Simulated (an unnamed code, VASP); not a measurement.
# Cross-check of BN between VASP and the unnamed code, part 2 of 2

Aim: how closely do two programs agree when they are given the same cell, functional and k mesh?

VASP 6.6.1 and the unnamed code.

So far. Step 4 (Comparison): The walks stopped with 0.02 GPa left in the unnamed code and 0.00 GPa in VASP; each walk ends within a tolerance, so the volume difference is uncertain by about these residues over the bulk modulus, most in soft cells.

### Step 5. VASP: zone-centre phonons, LDA

Level of this step: LDA; plane waves and PAW (N, B) (VASP).

Second derivatives magnify differences that forces hide, and they need a tight electronic threshold. The cell compared in this pair holds 17.53 Å³, against 17.45 Å³ for the pair before.

INCAR

```
SYSTEM = BN
PREC = Accurate
ENCUT = 520
EDIFF = 1E-08
NELM = 100
ISMEAR = 0
SIGMA = 0.01
LREAL = .FALSE.
ALGO = Normal
GGA = CA
NBANDS = 10
LWAVE = .FALSE.
LCHARG = .FALSE.
KPAR = 2
LEPSILON = .TRUE.
IBRION = 8
NSW = 1
```

POSCAR

```
BN
1.0
    0.0000000000      3.2602802247      2.1559700259
    1.2467957931      0.0000000000      2.1559700259
    1.2467957931      3.2602802247      0.0000000000
N B
1 1
Direct
    0.6665671306      0.6665671306      0.3334328694
    0.0001328594      0.0001328594      0.9998671406
```

KPOINTS

```
Automatic mesh
0
Gamma
12 12 12
0 0 0
```

Potentials, in the order of the species: N and B (PBE family, release 64).

On the command line:

```console
$ mpirun -np 2 vasp_std
```

Numbers of over 12 decimals in the logs are rounded to 6 here.

The log of the run:

```text
[banner, memory and clock lines left out]
running    2 mpi-ranks, on    1 nodes
[...]
[... a notice as in an earlier step ...]

 LDA part: xc-table for (Slater(with rela. corr.)+CA(PZ))
 , standard interpolation
 POSCAR, INCAR and KPOINTS ok, starting setup
[...]
entering main loop
       N       E                     dE             d eps       ncg     rms          rms(c)
DAV:   1     0.114969793270E+02    0.11497E+02   -0.47705E+03  5712   0.756E+02
DAV:   2    -0.202636475825E+02   -0.31761E+02   -0.30269E+02  6692   0.166E+02
DAV:   3    -0.210427398771E+02   -0.77909E+00   -0.77763E+00  6720   0.248E+01
DAV:   4    -0.210450151546E+02   -0.22753E-02   -0.22751E-02  6342   0.144E+00
[...]
DAV:  11    -0.191678964907E+02   -0.22314E-05   -0.75348E-06  6392   0.200E-02    0.141E-02
DAV:  12    -0.191678961270E+02    0.36365E-06   -0.21023E-06  6384   0.996E-03    0.419E-04
DAV:  13    -0.191678961363E+02   -0.93431E-08   -0.57348E-08  6358   0.248E-03
   1 F= -.19167896E+02 E0= -.19167896E+02  d E =-.500604-113
[...]
RMM:  10    -0.387687573013E-01    0.23531E-08   -0.42996E-10 15946   0.121E-05    0.406E-07
 first order change of Fermi-energy   0.51701E-04
 force on displaced ion       2 direction 2 :   0.000 -12.994   0.000
 Born effective charge ion    2 direction 2 :   0.000   0.736   0.000
 Linear response progress:
  Degree of freedom:   6/  6
       N       E                     dE             d eps       ncg     rms          rms(c)
RMM:   1    -0.493254074389E-01   -0.49325E-01   -0.64788E-03 13428   0.160E+00
RMM:   2    -0.430779358768E-01    0.62475E-02   -0.15054E-03  8781   0.358E-01    0.216E-01
RMM:   3    -0.427472300299E-01    0.33071E-03   -0.31997E-04  9084   0.137E-01    0.117E-01
RMM:   4    -0.430520070682E-01   -0.30478E-03   -0.32869E-04  8979   0.138E-01    0.145E-02
[...]
RMM:  10    -0.430598197454E-01   -0.84280E-07   -0.17831E-09  9285   0.151E-05    0.121E-06
RMM:  11    -0.430597826526E-01    0.37093E-07   -0.38583E-09  7566   0.125E-05    0.174E-07
RMM:  12    -0.430598334969E-01   -0.50844E-07   -0.39409E-10  5690   0.121E-05    0.309E-08
 first order change of Fermi-energy  -0.10532E+02
 force on displaced ion       2 direction 3 :   0.000   0.000 -42.659
 Born effective charge ion    2 direction 3 :   0.000   0.000   2.689
 Born effective charges drift removed
 Linear response finished
```

Hardware: 2 MPI ranks of AMD EPYC 9R45 (Zen 5), shared host.

From OUTCAR (step 5):

```text
  Total       -0.0010020      0.0003382     -0.0008384      0.0000000      0.0000000      0.0000000
  in kB       -0.0915892      0.0309179     -0.0766353      0.0000000      0.0000000      0.0000000
  external PRESSURE =      -0.0457689 kB  Pullay stress =       0.0000000 kB

 POSITION                                       TOTAL-FORCE (eV/Angst)
 -----------------------------------------------------------------------------------
      1.24680      3.26028      2.87420         0.000000      0.000000     -0.000029
      1.24680      3.26028      0.00057        -0.000000      0.000000      0.000029
 -----------------------------------------------------------------------------------
    total drift:                                0.000002      0.000012     -0.000056

 MACROSCOPIC STATIC DIELECTRIC TENSOR (including local field effects in DFT)
 ------------------------------------------------------
           4.912035     0.000000     0.000000
           0.000000     2.762488     0.000000
           0.000000     0.000000     4.945020
 ------------------------------------------------------

 MACROSCOPIC STATIC DIELECTRIC TENSOR IONIC CONTRIBUTION
 ------------------------------------------------------
           1.755557     0.000000    -0.000000
           0.000000     0.429695    -0.000000
          -0.000000    -0.000000     1.750470
 ------------------------------------------------------

[... 2 parts as in an earlier step ...]
```

### Step 6. The unnamed code: zone-centre phonons, LDA

The same cell, functional (in two slightly different forms) and mesh now go to the unnamed code, which takes its cutoff from its data sets.

input.yaml

```yaml
crystal:
  lattice:
    - [0.0, 3.2602802247, 2.1559700259]
    - [1.2467957931, 0.0, 2.1559700259]
    - [1.2467957931, 3.2602802247, 0.0]
  atoms:
    - { symbol: "N", position: [0.6665671306, 0.6665671306, 0.3334328694] }
    - { symbol: B, position: [0.0001328594, 0.0001328594, 0.9998671406] }
hamiltonian:
  xc: lda
  pseudopotentials: { kind: paw }
kpoints:
  mp_grid: { grid: [12, 12, 12] }
scf:
  occupations: { method: fixed }
phonons:
  method: dfpt
  qpoints: [[0, 0, 0]]
  dielectric: true
  rigid_motions: translations
```

On the command line:

```console
$ dft run input.yaml --threads 4 --pin off --max-ram 9216MiB --backend cpu --events-out ev --progress --plain --runs-dir out
```

The log of the run:

```text
[...]
Crystal: 2 atoms, lattice volume = 17.528 Å³
Basis set: ecut = 420 eV, 337 PW (Γ), exchange–correlation on 60×60×60 points (8 copies of the dense FFT grid, shifted against one another)
Bands: 8, of which v1, the nominal top of the filled ones, is band 4 counted from 1 (3 counted from 0)
Symmetry: 4 space group operations
k-points: 868 of 1728 (irreducible under 1 space group operation, time reversal used)
[...]
optical modes at Γ + LO–TO along q̂ = [0.0000, 0.0000, 1.0000]:
      ω (cm⁻¹)  modes    IR ((D/Å)²/amu)
        762.54      1             2.0198
       1380.19      1            27.5451
       1605.94      1            27.4236
--- Phonons (arbitrary-q DFPT): 1 explicit q-point ---
  q = [0, 0, 0] (of the zone-centre solve; hermiticity 1.06e-8, symmetrization 1.10e-8): -0.00 0.00 0.00 762.54 1379.53 1380.19
  sum rule: each row above includes the acoustic sum rule's correction from the zone centre's row sums; it moved no ω² by more than (4.20 cm⁻¹)²
[key lines of the parts left out:]
SCF converged after 7 iterations
Free energy (F): -526.343129 eV
Fermi energy:    4.909003 eV
```

Wall time 38 s (4 threads of Arm Neoverse V1, shared host); peak memory 0.68 GiB.

### Step 7. Differences

Compared:

```
                                    quantity  unnamed   VASP  difference
                                       ε∞ xx    4.90    4.91     -0.15 %
                                       ε∞ yy    2.76    2.76     -0.17 %
                                       ε∞ zz    4.94    4.95     -0.17 %
Born charge of N1 (mean of the diagonal) (e)   -2.04   -2.04        0.00
Born charge of B2 (mean of the diagonal) (e)    2.04    2.04        0.00
                       optical mode 1 (cm⁻¹)   762.5   761.1     +0.19 %
                       optical mode 2 (cm⁻¹)  1379.5  1378.9     +0.05 %
                       optical mode 3 (cm⁻¹)  1380.2  1379.5     +0.05 %
```

Modes are paired by rising frequency and degeneracy, not by their patterns, so a pair may still set unlike modes beside each other.

### Step 8. What came out

| Property | Result |
| --- | --- |
| difference in edge c after relaxation, in the typed setting (relaxation of cell and atoms, LDA) | 0.32 % |
| r.m.s. difference of the optical zone-centre modes, each program's sorted by frequency (zone-centre phonons, LDA) | 0.98 cm⁻¹ |

In words: The difference in edge c after relaxation, in the typed setting is 0.32 % (relaxation of cell and atoms, LDA), within the 1.2 % picked in this series as the mark of a large difference, as far as the stopping tolerances let one tell. How closely two codes agree says nothing of how well the functional describes the real material.

[Lines on the potential files, build, host, timing and source positions are cut from VASP's logs without a mark.]

[Logs are printed without paths, hosts, clocks, repeated set-up lines and the standing remarks that a program may print on its own settings, such as how far it seeks lower states.]

[Hosts, paths, dates, database ids (printed as entryN), source tags and the programs' standing remarks are cut or masked in the printed files.]
